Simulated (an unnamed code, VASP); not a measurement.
## GeTe4PbAu2: VASP beside the unnamed code

One calculation is typed for both programs; each brings its own data sets and cutoff. How far apart do they land? The cell is invented: As first built, before any earlier steps moved the atoms (in the runner's words): it takes the ZnCu2GeTe4 structure with some of its atoms replaced by other elements, volume scaled by an estimate. It may not be a known or stable phase. The cell is taken from a series of runs on this material, whose earlier steps may have relaxed, scaled, displaced or heated it; both programs get it as it stands.

Main program and level: unnamed code; plane waves, with VASP 6.6.1 beside it; single point at PBEsol.

### 1. The starting structure

Symmetry: I-42m, No. 121, tetragonal system. Conventional cell: a = 6.749 Å, b = 6.749 Å, c = 12.247 Å, α = 90.00°, β = 90.00°, γ = 90.00°. Pb has 4 Te at 3.17 Å nearest. Au has 4 Te at 2.77 Å nearest. Te has 1 Ge at 2.68 Å and 2 Au at 2.77 Å and 1 Pb at 3.17 Å nearest. Nearest to Ge lie 4 Te at 2.68 Å. As first built, before any earlier steps moved the atoms (in the runner's words): sites of the ZnCu2GeTe4 structure (space group 121) filled with other elements, volume scaled by an estimate. Farther neighbours and most contacts between anions are not listed.

### 2. The unnamed code: single point, PBEsol

The unnamed code runs on its default PAW (the set named soft_2) files.

A single point gives forces, pressure and levels at one fixed geometry, so differences don't come from the geometry; what else differs is listed under the comparison.

File input.yaml:

```yaml
crystal:
  lattice:
    - [6.74884163, 0.0, 0.0]
    - [0.0, 6.74884163, 0.0]
    - [0.0, 0.0, 12.24653234]
  atoms:
    - { symbol: Pb, position: [0.0, 0.0, 0.0] }
    - { symbol: Pb, position: [0.5, 0.5, 0.5] }
    - { symbol: Au, position: [0.0, 0.5, 0.25] }
    - { symbol: Au, position: [0.5, 0.0, 0.75] }
    - { symbol: Au, position: [0.0, 0.5, 0.75] }
    - { symbol: Au, position: [0.5, 0.0, 0.25] }
    - { symbol: Te, position: [0.2815438716, 0.2815438716, 0.1377756043] }
    - { symbol: Te, position: [0.2815438716, 0.7184561284, 0.8622243957] }
    - { symbol: Te, position: [0.7184561284, 0.7184561284, 0.1377756043] }
    - { symbol: Te, position: [0.7184561284, 0.2815438716, 0.8622243957] }
    - { symbol: Te, position: [0.7815438716, 0.7815438716, 0.6377756043] }
    - { symbol: Te, position: [0.7815438716, 0.2184561284, 0.3622243957] }
    - { symbol: Te, position: [0.2184561284, 0.2184561284, 0.6377756043] }
    - { symbol: Te, position: [0.2184561284, 0.7815438716, 0.3622243957] }
    - { symbol: Ge, position: [0.5, 0.5, 0.0] }
    - { symbol: Ge, position: [0.0, 0.0, 0.5] }
hamiltonian:
  xc: pbesol
  pseudopotentials: { kind: paw }
kpoints:
  mp_grid: { grid: [4, 4, 2] }
scf:
  occupations: { method: tetrahedron }
output:
  forces: true
  stress: true
```

The run is started by

```console
$ dft run input.yaml --threads 4 --pin off --max-ram 9216MiB --backend cpu --events-out ev --progress --plain --runs-dir out
```

Numbers of over 12 decimals in the logs are rounded to 6 here.

The log of the run:

```text
Warning: output.forces, output.stress, relax.cell or npt_langevin: where a Kohn–Sham band that disperses or a degenerate level is filled in part under the method tetrahedron, the forces or the stress that this run publishes need not agree with its energy (scf.occupations.method in the input reference, under Limitations); prefer a smearing scheme for the forces or the stress
band count auto-derived: 159 (N_el = 260.0; filled up to band 130; 156 by the electrons, moments and atoms)
Engine: dft, aarch64-unknown-linux-gnu
Pseudopotentials: kind: paw
Pseudopotential: Pb, paw, valence charge 14, recommended cutoff 420 eV (normal), Pb.paw
Pseudopotential: Au, paw, valence charge 19, recommended cutoff 420 eV (normal), Au.paw
Pseudopotential: Te, paw, valence charge 16, recommended cutoff 420 eV (normal), Te.paw
Pseudopotential: Ge, paw, valence charge 14, recommended cutoff 420 eV (normal), Ge.paw
Functional definition: PBEsol
  exchange = pbesol_x
  correlation = pbesol_c
Crystal: 16 atoms, lattice volume = 557.791 Å³
Basis set: ecut = 420 eV, 10897 PW (Γ), exchange–correlation on 96×96×180 points (8 copies of the dense FFT grid, shifted against one another)
Bands: 159, of which v1, the nominal top of the filled ones, is band 130 counted from 1 (129 counted from 0)
Symmetry: 16 space group operations
Space group: I-42m (ITA 121), of the structure as read, at distance tolerance 8.2e-5 Å
k-points: 12 of 32
Non-local potential: Pb, projectors of the file, l = 0: 2, l = 1: 2, l = 2: 2, l = 3: 2
Non-local potential: Au, projectors of the file, l = 0: 3, l = 1: 2, l = 2: 2, l = 3: 1
Non-local potential: Te, projectors of the file, l = 0: 2, l = 1: 2, l = 2: 2, l = 3: 2
Non-local potential: Ge, projectors of the file, l = 0: 2, l = 1: 2, l = 2: 3, l = 3: 1
PAW form: soft (Blöchl's): semilocal exchange-correlation on the pseudo side does not see the compensation charge
PAW frozen core: Pb, regenerated for the run's functional, and the local potential with it (the file was generated under x = pbe(κ = 0.804, μ = 0.219515), c = pbe(β = 0.066725))
PAW frozen core: Au, regenerated for the run's functional, and the local potential with it (the file was generated under x = pbe(κ = 0.804, μ = 0.219515), c = pbe(β = 0.066725))
PAW frozen core: Te, regenerated for the run's functional, and the local potential with it (the file was generated under x = pbe(κ = 0.804, μ = 0.219515), c = pbe(β = 0.066725))
PAW frozen core: Ge, regenerated for the run's functional, and the local potential with it (the file was generated under x = pbe(κ = 0.804, μ = 0.219515), c = pbe(β = 0.066725))
PAW one-centre angular grid: Pb, 590 points (default); XC on 64 Gauss nodes
PAW one-centre angular grid: Au, 590 points (default); XC on 64 Gauss nodes
PAW one-centre angular grid: Te, 590 points (default); XC on 64 Gauss nodes
PAW one-centre angular grid: Ge, 590 points (default); XC on 64 Gauss nodes
Initial density: superposition of atomic densities (neutral atoms: chi_scale 0, normalization atom), corrected by the library's trained network
Initial wavefunctions: pseudopotential atomic-orbital guess
Functional: x = pbesol(κ = 0.804, μ = 0.123457), c = pbesol(β = 0.046)
SCF iter   1: F=—  HF=-139256.959705 eV  |F-HF|=—  |Δ(HF+E_count)|=         —  Δρ=3.12e-3  dr2=6.17e-2  ethr=1.77e-3  ⟨swp⟩=6.2  Hψ=7211  notcnv=0  defer=75
preconditioner: auto → none  [metal: no gap  n_scr=132 (ndim 8)  ℏωp=17.8 eV  f_vac=0.150  sad-step TF]
SCF iter   2: F=—  HF=-139256.952386 eV  |F-HF|=—  |Δ(HF+E_count)|=   7.32e-3  Δρ=1.80e-3  dr2=2.25e-2  ethr=2.37e-5  ⟨swp⟩=2.1  Hψ=3166  notcnv=0  defer=267
SCF iter   3: F=—  HF=-139256.955953 eV  |F-HF|=—  |Δ(HF+E_count)|=   3.57e-3  Δρ=5.14e-4  dr2=3.42e-3  ethr=8.64e-6  ⟨swp⟩=3.0  Hψ=2679  notcnv=0  defer=267
SCF iter   4: F=—  HF=-139256.954251 eV  |F-HF|=—  |Δ(HF+E_count)|=   1.70e-3  Δρ=2.98e-4  dr2=1.47e-3  ethr=1.32e-6  ⟨swp⟩=3.5  Hψ=2693  notcnv=0  defer=267
SCF iter   5: F=—  HF=-139256.954686 eV  |F-HF|=—  |Δ(HF+E_count)|=   4.36e-4  Δρ=9.77e-5  dr2=8.25e-5  ethr=5.64e-7  ⟨swp⟩=2.9  Hψ=2299  notcnv=0  defer=267
SCF iter   6: F=—  HF=-139256.954711 eV  |F-HF|=—  |Δ(HF+E_count)|=   2.44e-5  Δρ=4.60e-5  dr2=2.35e-5  ethr=3.17e-8  ⟨swp⟩=3.0  Hψ=2747  notcnv=0  defer=267
SCF iter   7: F=—  HF=-139256.954750 eV  |F-HF|=—  |Δ(HF+E_count)|=   3.96e-5  Δρ=1.69e-5  dr2=1.46e-6  ethr=9.05e-9  ⟨swp⟩=2.9  Hψ=2667  notcnv=0  defer=267
SCF iter   8: F=—  HF=-139256.954744 eV  |F-HF|=—  |Δ(HF+E_count)|=   6.88e-6  Δρ=6.96e-6  dr2=6.28e-7  ethr=5.62e-10  ⟨swp⟩=3.0  Hψ=3159  notcnv=0  defer=267
SCF iter   9: F=-139256.954750 eV  HF=-139256.954750 eV  |F-HF|=1.31e-8  |Δ(HF+E_count)|=   6.00e-6  Δρ=1.74e-6  dr2=1.63e-8  ethr=3.85e-11  ⟨swp⟩=7.5  Hψ=9195  notcnv=0
SCF 1 converged in 9 iterations: F = -139256.954750 eV  dr2 = 1.63e-8
  greatest PAW one-centre occupation: 1.001 electrons in one spin orbital (limit 2), on the Au atom at site 5 (counted from 0), in its partial waves of l = 0
SCF converged after 9 iterations
Stability not checked: this state was not tested for a lower state beside it, because cold or Methfessel-Paxton smearing, or corrected tetrahedra, fill the levels in a way that the test cannot read (fill_not_monotonic; see scf.lower_state_search)
Free energy (F): -139256.954750 eV
Harris-Foulkes:  -139256.954750 eV  (|F-HF|=1.31e-8)
Internal energy: -139256.953554 eV  (E = F + TS)
E sigma→0 (E₀):  -139256.954750 eV
Entropy (-TS):   -0.001196 eV (-0.075 meV/atom)
Fermi energy:    7.599304 eV
--- Per-component energies (eV) ---
  E_band       = -4537.976551
  E_kinetic    = 4655.136227
  E_local      = -32458.128717  (includes V_loc(G=0)·N_el)
  E_nonlocal   = -609.545715
  E_hartree    = 15989.485530
  E_xc         = -2471.660724
  E_vxc        = -2313.486482  (∫ρ·V_xc dr)
  E_paw        = -99408.701901  (= ΣΔE_a)
  E_vpaw       = -5790.920689  (= ΣTr[D̂ρ^β])
  E_aug_tail   = 0.004507  (compensation charges beyond the density's cutoff)
  E_ewald      = -24959.739305
  E_core_change = 6.196544  (= ΣΔE_core)
  E_smearing   = -0.001196  (= −TS)
  E_closure    = 0.000000  (closes the sum)
  Σ components = -139256.954750   (vs F -139256.954750, Δ=0.00e0)
--- Forces (eV/Å), atoms counted from 1 ---
  atom   1  Pb    -0.00000000    -0.00000000     0.00000000
  atom   2  Pb    -0.00000000    -0.00000000     0.00000000
  atom   3  Au     0.00000000     0.00000000     0.00000000
  atom   4  Au     0.00000000     0.00000000     0.00000000
  atom   5  Au     0.00000000    -0.00000000    -0.00000000
  atom   6  Au     0.00000000    -0.00000000    -0.00000000
  atom   7  Te     0.03998954     0.03998954     0.06908528
  atom   8  Te     0.03998954    -0.03998954    -0.06908528
  atom   9  Te    -0.03998954    -0.03998954     0.06908528
  atom  10  Te    -0.03998954     0.03998954    -0.06908528
  atom  11  Te     0.03998954     0.03998954     0.06908528
  atom  12  Te     0.03998954    -0.03998954    -0.06908528
  atom  13  Te    -0.03998954    -0.03998954     0.06908528
  atom  14  Te    -0.03998954     0.03998954    -0.06908528
  atom  15  Ge    -0.00000000    -0.00000000    -0.00000000
  atom  16  Ge    -0.00000000    -0.00000000    -0.00000000
  max |Σ_I F_I| component: 2.95e-17 eV/Å
--- Stress (GPa, compression-positive) ---
       -2.358759       0.000000       0.000000
        0.000000      -2.358759       0.000000
       -0.000000       0.000000      -2.111393
  P = ⅓ Tr σ = -2.2763 GPa (-22.763 kbar)
--- Band table (eV; the first three rows and the last of 12) ---
  k-point 0: bands = [... 126 lower, 6.9084, 7.3985, 7.3985, 7.4187, 7.6788, 8.1132, 8.2968, 8.4885, ... 25 higher]
  k-point 1: bands = [... 126 lower, 6.9134, 6.9134, 7.0158, 7.0158, 8.2084, 8.2084, 8.4616, 8.4616, ... 25 higher]
  k-point 2: bands = [... 126 lower, 6.8218, 7.1182, 7.2652, 7.3834, 8.1134, 8.5510, 8.5517, 8.7902, ... 25 higher]
  k-point 11: bands = [... 126 lower, 6.7808, 6.7808, 6.9604, 6.9604, 7.4955, 7.4955, 9.4077, 9.4077, ... 25 higher]
```

Elapsed: 32 s, on 4 threads of Arm Neoverse V2, shared host; peak memory 2.2 GiB.

In the SCF lines HF is the Harris–Foulkes energy and dr2 the Hartree energy of the density residual, in eV; the loop may stop once dr2 is under the threshold and the program's other checks hold. Hψ counts applications of the Hamiltonian.

The run ends at a pressure of -2.28 GPa, with forces up to 0.089 eV/Å.

[end of part 1 of 2]

[Lines on the potential files, build, host, timing and source positions are cut from VASP's logs without a mark.]

[Logs are printed without paths, hosts, clocks, repeated set-up lines and the standing remarks that a program may print on its own settings, such as how far it seeks lower states.]

[Hosts, paths, dates, database ids (printed as entryN), source tags and the programs' standing remarks are cut or masked in the printed files.]
